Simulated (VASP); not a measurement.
# A few sheets of MoS2 in VASP, part 2 of 3

Aim: model a few sheets of MoS2 by a slab and find how far its highest filled level lies below the vacuum.

VASP 6.6.1; LDA, no spin polarisation; plane waves and PAW (S, Mo).

So far. Step 2 (Relaxing the slab): The run ended after 20 ionic steps, 0.102 eV below its first step, once the forces on the free atoms met EDIFFG = -0.03.

## Step 3: Vacuum level and density of states

A static run writes the electrostatic potential without exchange and correlation (LVHAR), which is flat in the vacuum and gives the level to count from. The dipole correction cancels the field that unlike faces would set up across the vacuum.

INCAR reads:

```
SYSTEM = MoS2
PREC = Normal
ENCUT = 300
EDIFF = 1E-06
NELM = 120
ISMEAR = 0
SIGMA = 0.05
LREAL = .FALSE.
ALGO = Fast
GGA = CA
NBANDS = 49
LORBIT = 11
LWAVE = .FALSE.
LCHARG = .TRUE.
IDIPOL = 3
LDIPOL = .TRUE.
DIPOL = 0.5 0.5 0.5
LVHAR = .TRUE.
LVACPOTAV = .TRUE.
LELF = .TRUE.
NEDOS = 1500
```

POSCAR reads:

```
MoS2
1.0
    3.1710000000      0.0000000000      0.0000000000
   -1.5855000000      2.7461665550      0.0000000000
    0.0000000000      0.0000000000     30.2874916668
S Mo
6 3
Direct
    0.6666666670      0.3333333330      0.7460116613
    0.3333333330      0.6666666670      0.6427384118
    0.0000000000      0.0000000000      0.5516961773
    0.6666666670      0.3333333330      0.4483038227
    0.3333333330      0.6666666670      0.3572615882
    0.0000000000      0.0000000000      0.2539883387
    0.0000000000      0.0000000000      0.6943933197
    0.3333333330      0.6666666670      0.5000000000
    0.6666666670      0.3333333330      0.3056066803
```

KPOINTS reads:

```
Automatic mesh
0
Gamma
9 9 1
0 0 0
```

KPOINTS_OPT reads:

```
Line mode
14
Line-mode
Reciprocal
  0.00000000   0.00000000   0.00000000 GAMMA
  0.50000000   0.00000000   0.00000000 M

  0.50000000   0.00000000   0.00000000 M
  0.33333333   0.33333333   0.00000000 K

  0.33333333   0.33333333   0.00000000 K
  0.00000000   0.00000000   0.00000000 GAMMA
```

Potentials, in the order of the species: S and Mo (LDA family, release 64).

Started as:

```sh
> mpirun -np 4 vasp_std
```

Output:

```text
[banner, memory and clock lines left out]
running    4 mpi-ranks, on    1 nodes
 distrk:  each k-point on    4 cores,    1 groups
 distr:  one band on    1 cores,    4 groups

 POSCAR found type information on POSCAR S Mo
 POSCAR found :  2 types and       9 ions
 LDA part: xc-table for (Slater(with rela. corr.)+CA(PZ))
 , standard interpolation
|                                                                             |
|           W    W    AA    RRRRR   N    N  II  N    N   GGGG   !!!           |
|           W    W   A  A   R    R  NN   N  II  NN   N  G    G  !!!           |
|           W    W  A    A  R    R  N N  N  II  N N  N  G       !!!           |
|           W WW W  AAAAAA  RRRRR   N  N N  II  N  N N  G  GGG   !            |
|           WW  WW  A    A  R   R   N   NN  II  N   NN  G    G                |
|           W    W  A    A  R    R  N    N  II  N    N   GGGG   !!!           |
|                                                                             |
|     The number of bands has been changed from the values supplied in        |
|     The orbitals not found in the WAVECAR file will be initialized with     |
|     random numbers, which is usually adequate. For correlated               |
|     calculations, however, you should redo the groundstate calculation.     |
|     I found NBANDS = 49. Now, NBANDS = 52.                                  |
|                                                                             |

 POSCAR, INCAR and KPOINTS ok, starting setup
 FFT: planning ... GRIDC
 FFT: planning ... GRID_SOFT
 FFT: planning ... GRID
 WAVECAR not read
 entering main loop
       N       E                     dE             d eps       ncg     rms          rms(c)
DAV:   1     0.213209065341E+03    0.21321E+03   -0.16103E+04  1272   0.560E+02
DAV:   2    -0.537322899276E+02   -0.26694E+03   -0.25173E+03  1584   0.160E+02
DAV:   3    -0.749875700884E+02   -0.21255E+02   -0.20753E+02  1584   0.449E+01
DAV:   4    -0.755352951722E+02   -0.54773E+00   -0.54650E+00  1672   0.806E+00
DAV:   5    -0.755505320165E+02   -0.15237E-01   -0.15232E-01  1576   0.129E+00    0.448E+01
RMM:   6    -0.724041358831E+02    0.31464E+01   -0.11550E+01  1328   0.891E+00    0.170E+01
RMM:   7    -0.721885071379E+02    0.21563E+00   -0.43774E+00  1265   0.562E+00    0.143E+01
RMM:   8    -0.708534977453E+02    0.13350E+01   -0.20120E+00  1345   0.426E+00    0.221E+00
RMM:   9    -0.708712383409E+02   -0.17741E-01   -0.22800E-01  1526   0.163E+00    0.148E+00
RMM:  10    -0.707960767704E+02    0.75162E-01   -0.35080E-02  1462   0.650E-01    0.389E-01
RMM:  11    -0.707940884557E+02    0.19883E-02   -0.64373E-03  1588   0.283E-01    0.322E-01
RMM:  12    -0.707936788701E+02    0.40959E-03   -0.24575E-03  1614   0.148E-01    0.184E-01
RMM:  13    -0.707937710760E+02   -0.92206E-04   -0.69463E-04  1554   0.836E-02    0.588E-02
RMM:  14    -0.707938425396E+02   -0.71464E-04   -0.16208E-04  1584   0.446E-02    0.221E-02
RMM:  15    -0.707940142265E+02   -0.17169E-03   -0.10074E-04  1556   0.300E-02    0.164E-02
RMM:  16    -0.707940957583E+02   -0.81532E-04   -0.22837E-05  1647   0.158E-02    0.125E-02
RMM:  17    -0.707942182211E+02   -0.12246E-03   -0.27670E-05  1586   0.115E-02    0.152E-02
RMM:  18    -0.707942446098E+02   -0.26389E-04   -0.37840E-06  1399   0.559E-03    0.537E-03
RMM:  19    -0.707942695200E+02   -0.24910E-04   -0.46301E-06  1387   0.433E-03    0.293E-03
RMM:  20    -0.707942877304E+02   -0.18210E-04   -0.12032E-06  1283   0.279E-03    0.206E-03
RMM:  21    -0.707942978050E+02   -0.10075E-04   -0.89939E-07  1221   0.223E-03    0.197E-03
RMM:  22    -0.707943077350E+02   -0.99300E-05   -0.20797E-07  1120   0.134E-03    0.662E-04
RMM:  23    -0.707943115452E+02   -0.38103E-05   -0.51258E-08   840   0.683E-04    0.637E-04
RMM:  24    -0.707943149238E+02   -0.33786E-05   -0.11540E-07  1077   0.929E-04    0.498E-04
RMM:  25    -0.707943151141E+02   -0.19031E-06   -0.58654E-09   650   0.454E-04
|                                                                             |
|           W    W    AA    RRRRR   N    N  II  N    N   GGGG   !!!           |
|           W    W   A  A   R    R  NN   N  II  NN   N  G    G  !!!           |
|           W    W  A    A  R    R  N N  N  II  N N  N  G       !!!           |
|           W WW W  AAAAAA  RRRRR   N  N N  II  N  N N  G  GGG   !            |
|           WW  WW  A    A  R   R   N   NN  II  N   NN  G    G                |
|           W    W  A    A  R    R  N    N  II  N    N   GGGG   !!!           |
|                                                                             |
|     Did not find any points to average over, which means that no vacuum     |
|     field-free region was found. Please increase the size of  your cell     |
|     in the dimension of the dipole correction to obtain accurate            |
|     workfunction values.                                                    |
|                                                                             |

   1 F= -.70794315E+02 E0= -.70791619E+02  d E =-.539233E-02
 Start KPOINTS_OPT (optional k-point list driver)
k-point batch [1-12\42]
       N       E                     dE             ncg
DAV:   1     0.803839129689E+03   -0.56924E+04     1248
DAV:   2    -0.245829234067E+04   -0.32621E+04     1588
DAV:   3    -0.271943064990E+04   -0.26114E+03     1520
DAV:   4    -0.272618055187E+04   -0.67499E+01     1616
DAV:   5    -0.272636930629E+04   -0.18875E+00     1508
DAV:   6    -0.272637742839E+04   -0.81221E-02     1704
DAV:   7    -0.272637769054E+04   -0.26215E-03     1508
DAV:   8    -0.272637770430E+04   -0.13755E-04     1464
DAV:   9    -0.272637770480E+04   -0.50339E-06     1028
[...]
k-point batch [37-42\42]
       N       E                     dE             ncg
DAV:   1     0.768012900340E+04   -0.44955E+03      632
DAV:   2     0.604268744162E+04   -0.16374E+04      776
DAV:   3     0.591428086244E+04   -0.12841E+03      744
DAV:   4     0.591082980328E+04   -0.34511E+01      840
DAV:   5     0.591070274540E+04   -0.12706E+00      784
DAV:   6     0.591069955511E+04   -0.31903E-02      864
DAV:   7     0.591069945695E+04   -0.98166E-04      784
DAV:   8     0.591069945272E+04   -0.42318E-05      744
DAV:   9     0.591069945256E+04   -0.15464E-06      504
```

Elapsed: 58 s, on 4 MPI ranks of AMD EPYC 7R43, shared host; peak memory 0.46 GiB; 3.8 min of CPU time.

From OUTCAR (step 3):

```text
 Found     12 irreducible k-points:

   k-points           NKPTS =     12   k-points in BZ     NKDIM =     12   number of bands    NBANDS=     52

   NELECT =      54.0000    total number of electrons

 dipolmoment           0.000000      0.000000     -0.000022 electrons x Angstroem

 E-fermi :   1.3874

 k-point     1 :       0.0000    0.0000    0.0000
  band No.  band energies     occupation
    ...
     27       1.2793      1.99778
     28       1.2793      1.99778
     29       1.3648      1.47834
     30       1.3648      1.47821
     31       1.4059      0.60092
     32       1.4304      0.22456
     33       1.4304      0.22447
     34       4.7019      0.00000
     35       4.7019      0.00000
     36       4.7952      0.00000
    ...

 k-point     2 :       0.1111    0.0000    0.0000
  band No.  band energies     occupation
    ...
     23      -0.0129      2.00000
     24       0.0233      2.00000
     25       0.3486      2.00000
     26       0.7520      2.00000
     27       0.8370      2.00000
     28       1.6100      0.00000
     29       1.7962      0.00000
     30       1.8194      0.00000
     31       1.8773      0.00000
     32       1.9463      0.00000
    ...

  Total       -4.7907037     -4.7907037     -0.8129464      0.0000000      0.0000000     -0.0000000
  in kB      -29.1020426    -29.1020426     -4.9383976      0.0000000      0.0000000     -0.0000000
  external PRESSURE =     -21.0474942 kB  Pullay stress =       0.0000000 kB

 POSITION                                       TOTAL-FORCE (eV/Angst)
 -----------------------------------------------------------------------------------
      1.58550      0.91539     22.59482        -0.000000     -0.000000     -0.014951
     -0.00000      1.83078     19.46693        -0.000000     -0.000000     -0.017065
      0.00000      0.00000     16.70949        -0.000000      0.000000      0.001000
      1.58550      0.91539     13.57800         0.000000     -0.000000     -0.001000
     -0.00000      1.83078     10.82056        -0.000000     -0.000000      0.017065
      0.00000      0.00000      7.69267         0.000000     -0.000000      0.014951
      0.00000      0.00000     21.03143         0.000000     -0.000000      0.010022
     -0.00000      1.83078     15.14375        -0.000000     -0.000000     -0.000000
      1.58550      0.91539      9.25606        -0.000000     -0.000000     -0.010022
 -----------------------------------------------------------------------------------
    total drift:                               -0.000002     -0.000000     -0.001376

  FREE ENERGIE OF THE ION-ELECTRON SYSTEM (eV)
  ---------------------------------------------------
  free  energy   TOTEN  =       -70.7943151141 eV

  energy  without entropy=      -70.7889227836  energy(sigma->0) =      -70.79161895

 vacuum level on the upper side and lower side of the slab         6.855         6.856

 total charge
# of ion       s       p       d       tot
------------------------------------------
    1        1.365   2.318   0.000   3.682
    2        1.367   2.309   0.000   3.677
    3        1.367   2.309   0.000   3.676
    4        1.367   2.309   0.000   3.676
    5        1.367   2.309   0.000   3.677
    6        1.365   2.318   0.000   3.682
    7        0.427   0.611   4.424   5.462
    8        0.425   0.608   4.425   5.458
    9        0.427   0.611   4.424   5.462
--------------------------------------------------
tot          9.477  15.703  13.273  38.453

[... 7 parts as in an earlier step ...]

[... 6 further parts left out ...]
```

This step gave:

```yaml
electronic_cycles: 25
fermi_energy: 1.387 eV
dos_at_the_fermi_level: 5.261 states/eV/cell
dipole_moment: 0, 0, -2.20e-5 e·Å
vacuum_levels: 6.855, 6.856 eV
work_functions_of_the_upper_and_lower_face: 5.468, 5.469 eV
```

The electronic bands at the labelled points (eV, zero at the Fermi level; # counts the bands kept):

| point | #18 | #19 | #20 | #21 | #22 | #23 | #24 | #25 |
| --- | --- | --- | --- | --- | --- | --- | --- | --- |
| Γ | -0.84 | -0.84 | -0.36 | -0.11 | -0.11 | -0.02 | -0.02 | 0.02 |
| 0.46 of the way | -1.80 | -1.39 | -1.22 | -1.06 | 0.48 | 0.75 | 0.82 | 0.91 |
| M | -1.84 | -1.62 | -1.46 | -1.32 | 1.19 | 1.19 | 1.20 | 1.82 |
| 0.54 of the way | -2.59 | -0.64 | -0.45 | -0.32 | 1.06 | 1.11 | 1.13 | 1.49 |
| K | -3.18 | 0.35 | 0.35 | 0.61 | 0.64 | 0.82 | 0.82 | 0.93 |
| 0.54 of the way | -1.85 | -0.87 | -0.71 | -0.55 | 0.04 | 0.28 | 0.55 | 1.09 |
| Γ | -0.84 | -0.84 | -0.36 | -0.11 | -0.11 | -0.02 | -0.02 | 0.02 |

Of the projections kept (S, Mo), the largest for each band there; the rest of the weight can lie on other orbitals:

| point | #18 | #19 | #20 | #21 | #22 | #23 | #24 | #25 |
| --- | --- | --- | --- | --- | --- | --- | --- | --- |
| Γ | Mo 0.98 | Mo 0.98 | Mo 0.62 | S 0.97 | S 0.97 | S 0.96 | S 0.96 | Mo 0.66 |
| M | Mo 0.77 | S 0.89 | S 0.88 | S 0.88 | Mo 1.00 | Mo 1.00 | Mo 1.00 | Mo 0.92 |
| K | S 0.66 | Mo 0.80 | Mo 0.80 | Mo 0.78 | Mo 0.77 | Mo 0.76 | Mo 0.76 | Mo 0.92 |
| Γ | Mo 0.98 | Mo 0.98 | Mo 0.62 | S 0.97 | S 0.97 | S 0.96 | S 0.96 | Mo 0.66 |

The density of states has structure finer than the step of the table below, so its rows give means over 1 eV, whole bins alone (the curve runs from -12.0 to 8.00 eV). Peaks (eV: height): total -4.7: 12.0, -4.1: 12.2, -3.7: 22.2, -2.8: 14.3; S p -4.7: 3.72, -4.1: 4.17, -3.7: 7.01, -2.8: 5.57; Mo s 6.7: 1.04, 7.0: 1.07, 7.5: 1.18, 7.8: 0.974; Mo d -3.7: 9.18, 0.7: 6.73, 1.2: 9.15, 1.6: 8.43.

Table of density of states by energy, zero at the Fermi level; means over each step; values in states/eV/cell:

| energy (eV) | total | S p | Mo s | Mo d |
| --- | --- | --- | --- | --- |
| -8 | 0 | 0 | 0 | 0 |
| -7 | 1.07 | 0.318 | 0.122 | 0.203 |
| -6 | 6.12 | 1.91 | 0.316 | 1.39 |
| -5 | 7.08 | 2.24 | 0.178 | 1.83 |
| -4 | 10.0 | 3.25 | 0.157 | 3.58 |
| -3 | 6.63 | 2.61 | 0.0979 | 1.27 |
| -2 | 4.93 | 1.92 | 0.0282 | 1.25 |
| -1 | 4.62 | 1.12 | 0.0368 | 2.32 |
| 0 | 3.47 | 0.980 | 0.0115 | 1.60 |
| 1 | 6.60 | 1.25 | 0.0245 | 4.24 |
| 2 | 4.63 | 0.476 | 0.0657 | 3.37 |
| 3 | 6.25 | 1.52 | 0.0132 | 2.86 |
| 4 | 3.75 | 0.739 | 0.0408 | 1.88 |
| 5 | 1.37 | 0.204 | 0.0335 | 0.426 |
| 6 | 2.88 | 0.176 | 0.215 | 0.159 |
| 7 | 6.75 | 0.397 | 0.554 | 0.374 |

The planar average of the electrostatic potential oscillates, so the rows of the table below give means over windows of 1 Å about each position, cut where the curve ends. Its maxima inside the range that stand out by 2 % of the span (Å: eV): 8.5: -5.55, 10.1: -5.62, 12.2: 4.20, 14.4: -5.61, 15.9: -5.61, 18.1: 4.20, 20.2: -5.62, 21.8: -5.55. Its minima: 7.7: -14.8, 9.2: -9.28, 10.8: -14.8, 13.6: -14.8, 15.1: -9.27, 16.7: -14.8, 19.5: -14.8, 21.1: -9.28, 22.6: -14.8.

Zero at the Fermi level. Planar average of the electrostatic potential against height; means over each step:

| height (Å) | planar average of the electrostatic potential (eV) |
| --- | --- |
| 0 | 5.47 |
| 1 | 5.47 |
| 2 | 5.47 |
| 3 | 5.47 |
| 4 | 5.47 |
| 5 | 5.45 |
| 6 | 5.09 |
| 7 | -2.34 |
| 8 | -11.0 |
| 9 | -7.98 |
| 10 | -7.56 |
| 11 | -10.7 |
| 12 | 3.08 |
| 13 | -4.40 |
| 14 | -10.2 |
| 15 | -8.25 |
| 16 | -8.03 |
| 17 | -9.24 |
| 18 | 3.44 |
| 19 | -6.37 |
| 20 | -9.27 |
| 21 | -8.39 |
| 22 | -8.79 |
| 23 | -7.39 |
| 24 | 4.53 |
| 25 | 5.43 |
| 26 | 5.47 |
| 27 | 5.47 |
| 28 | 5.47 |
| 29 | 5.47 |
| 30 | 5.47 |

Density of states in the PAW spheres, an atom over height of the layer and energy from the Fermi level.

Values in states/eV, 22 rows by 9 columns, each cell a mean:
```
0.31 0.78 0.32 0.24 0.67 0.24 0.32 0.78 0.31
0.16 0.58 0.17 0.15 0.50 0.15 0.17 0.58 0.16
0.05 0.35 0.08 0.11 0.64 0.11 0.08 0.35 0.05
0.24 1.22 0.26 0.24 1.07 0.24 0.26 1.22 0.24
0.13 0.55 0.11 0.14 0.56 0.14 0.11 0.55 0.13
0.32 0.54 0.30 0.29 0.52 0.29 0.30 0.54 0.32
0.40 0.68 0.38 0.38 0.70 0.38 0.38 0.68 0.40
0.25 0.26 0.31 0.33 0.36 0.33 0.31 0.26 0.25
0.79 0.90 0.65 0.59 0.77 0.59 0.65 0.90 0.79
0.29 0.43 0.38 0.40 0.54 0.40 0.38 0.43 0.29
0.37 0.92 0.42 0.46 1.06 0.46 0.42 0.92 0.37
0.73 1.63 0.68 0.65 1.56 0.65 0.68 1.63 0.73
0.57 0.97 0.36 0.37 0.78 0.37 0.36 0.97 0.57
0.39 0.93 0.50 0.49 1.03 0.49 0.50 0.93 0.39
0.32 0.55 0.23 0.27 0.54 0.27 0.23 0.55 0.32
0.61 0.97 0.48 0.43 0.71 0.43 0.48 0.97 0.61
0.27 0.67 0.41 0.44 0.79 0.44 0.41 0.67 0.27
0.22 0.53 0.33 0.31 0.59 0.31 0.33 0.53 0.22
0.09 0.21 0.11 0.10 0.20 0.10 0.11 0.21 0.09
0.03 0.07 0.04 0.06 0.11 0.06 0.04 0.07 0.03
0.00 0.00 0.00 0.00 0.00 0.00 0.00 0.00 0.00
0.00 0.00 0.00 0.00 0.00 0.00 0.00 0.00 0.00
```
Columns: height of the layer (Å) from 7.7 to 22.6 (not evenly spaced); rows upwards: energy from the Fermi level (eV) from -7.9 to 0.5.

ELF in the ca plane at fractional y = 0.000, with atoms of S and Mo within 0.2 Å of it. It is the smooth field of the valence electrons, not physical close to the nuclei.

Ten even steps from '0' (0.00) to '9' (0.93), each cell a mean:
```
00000000000001568998578532111000000011112368
00000000000000346898887422234431002344322257
00000000000000112456664212367763114777531124
00000000000000000011222211378885126888631122
00000000000002000234443212378874115788631123
00000000000001335788886322356542013555422246
00000000000001568998788522222110000122222368
00000000000002369997367631100000000000012477
```
Columns run along c (16.0 Å, from fractional 0.02 to 0.54 of the cell), rows up along a (3.2 Å). Atoms in or near the plane, at fractional coordinates: S at (0.25, 0.00).

Electrostatic potential energy in the ca plane at fractional y = 0.000, with atoms of S and Mo within 0.2 Å of it. With pseudopotentials it is smooth inside the atoms' cores, unlike the true potential.

Ten even steps from '0' (-43 eV) to '9' (7 eV), each cell a mean:
```
99999999999999999830004889999999999999999872
99999999999999999973247888899999999999988887
99999999999999999998888767788889999888877778
99999999999999999999998666777789999877766678
99999999999999999999988766787889999877776678
99999999999999999987678777888899999988887788
99999999999999999850006888999999999999998884
99999999999999999820003899999999999999999871
```
Columns run along c (16.0 Å, from fractional 0.02 to 0.54 of the cell; values clipped at the 3rd and 97th percentile), rows up along a (3.2 Å). Atoms in or near the plane, at fractional coordinates: S at (0.25, 0.00).

Valence density in the ca plane at fractional y = 0.000, with atoms of S and Mo within 0.2 Å of it. It is the smooth field of the valence electrons, not physical close to the nuclei.

Values in units of 1e-1 e/Å³, 5 rows by 16 columns, each cell a mean:
```
0.0 0.0 0.0 0.0 0.0 0.2 5.3 9.2 5.1 1.7 1.3 0.5 0.6 1.3 1.7 6.0
0.0 0.0 0.0 0.0 0.0 0.1 1.5 4.7 3.5 3.4 4.0 1.3 1.6 4.1 3.3 3.7
0.0 0.0 0.0 0.0 0.0 0.1 0.6 2.1 3.4 4.4 5.9 1.9 2.3 6.0 4.3 3.2
0.0 0.0 0.0 0.0 0.0 0.1 2.4 7.1 3.9 2.7 2.9 1.0 1.2 3.0 2.7 4.3
0.0 0.0 0.0 0.0 0.0 0.3 6.2 7.4 5.5 1.4 0.9 0.4 0.4 1.0 1.5 6.5
```
Columns run along c (16.0 Å, from fractional 0.02 to 0.54 of the cell), rows up along a (3.2 Å). Atoms in or near the plane, at fractional coordinates: S at (0.25, 0.00).

The map of layer states is cut here 0.5 eV above the Fermi level, so it leaves out the states above that.

The vacuum level lies 5.47 eV above the Fermi level at the upper face; both faces agree, as the slab has next to no dipole.

The program found no field-free point at its default tolerance, but its printed level agrees with the flat part of the planar average.

On this mesh the fine structure of the density of states is sampling noise, and high empty states may be cut by the number of bands.

## Step 4: Putting the energies together

This step: slab, LDA; plane waves and PAW (VASP 6.6.1).

Derived from the runs above.

(Part 2 of 3 ends here.)

[Lines on the potential files, build, host, timing and source positions are cut from VASP's logs without a mark.]

[Logs are printed without paths, hosts, clocks, repeated set-up lines and the standing remarks that a program may print on its own settings, such as how far it seeks lower states.]

[Hosts, paths, dates, database ids (printed as entryN), source tags and the programs' standing remarks are cut or masked in the printed files.]

[In band tables of VASP the shares of atoms and orbitals are scaled to a sum of 1 inside the atoms' spheres.]

[Runs that stopped without an error message from VASP are left out.]
